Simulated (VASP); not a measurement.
A run of VASP 6.6.1 is set up as follows.

POSCAR

```
Sn
1.0
   -1.8946518192      1.8946518192      1.8946518192
    1.8946518192     -1.8946518192      1.8946518192
    1.8946518192      1.8946518192     -1.8946518192
Sn
1
Direct
    0.0000000000      0.0000000000      0.0000000000
```

INCAR.step1

```
SYSTEM = Sn
GGA = RP
ISMEAR = 1
SIGMA = 0.1
LWAVE = .False.
LCHARG = .False.
NSW = 60
PREC = Accurate
LASPH = .True.
LREAL = .False.
ALGO = Normal
EDIFF = 1E-7
NELM = 120
GGA_COMPAT = .False.
IBRION = 2
ISIF = 3
EDIFFG = -0.005
NELMIN = 4
ENCUT = 500
```

Contents of INCAR.step3:

```
SYSTEM = Sn
GGA = RP
ISMEAR = 1
SIGMA = 0.1
LWAVE = .False.
LCHARG = .False.
PREC = Accurate
LASPH = .True.
LREAL = .False.
ALGO = Normal
EDIFF = 1E-7
NELM = 120
GGA_COMPAT = .False.
ISIF = 2
ENCUT = 500
```

Contents of KPOINTS:

```
k-points
0
Gamma
  12 12 12
```

Potentials or basis: VASP PAW PBE potentials, release 64 (Sn_d).

The run is started by

```console
$ cat potpaw_PBE.64/Sn_d/POTCAR > POTCAR
$ cp INCAR.step1 INCAR
$ cp POSCAR.step1 POSCAR
$ mpirun -np 1 vasp_std > vasp.out
$ cp CONTCAR POSCAR
$ mpirun -np 1 vasp_std > vasp.out
$ cp CONTCAR POSCAR
$ cp INCAR.step3 INCAR
$ mpirun -np 1 vasp_std > vasp.out
```

Question: Estimate the band gap on the k mesh.

Answer: None (metal or under the smearing width).

Question: Estimate the relaxed cell.

Answer: a = 3.325 Å, b = 3.325 Å, c = 3.325 Å, α = 109.47°, β = 109.47°, γ = 109.47°.

Final structure:
```
Sn
1.0
    -1.91942    1.91942    1.91942
     1.91942   -1.91942    1.91942
     1.91942    1.91942   -1.91942
Sn
1
Direct
  0.00000 0.00000 0.00000
```

Time and hardware: the RPBE cell relaxation behind this took 31 s of wall time on one MPI rank of AMD EPYC 9R45 (Zen 5). The host was shared, so the time is rough.
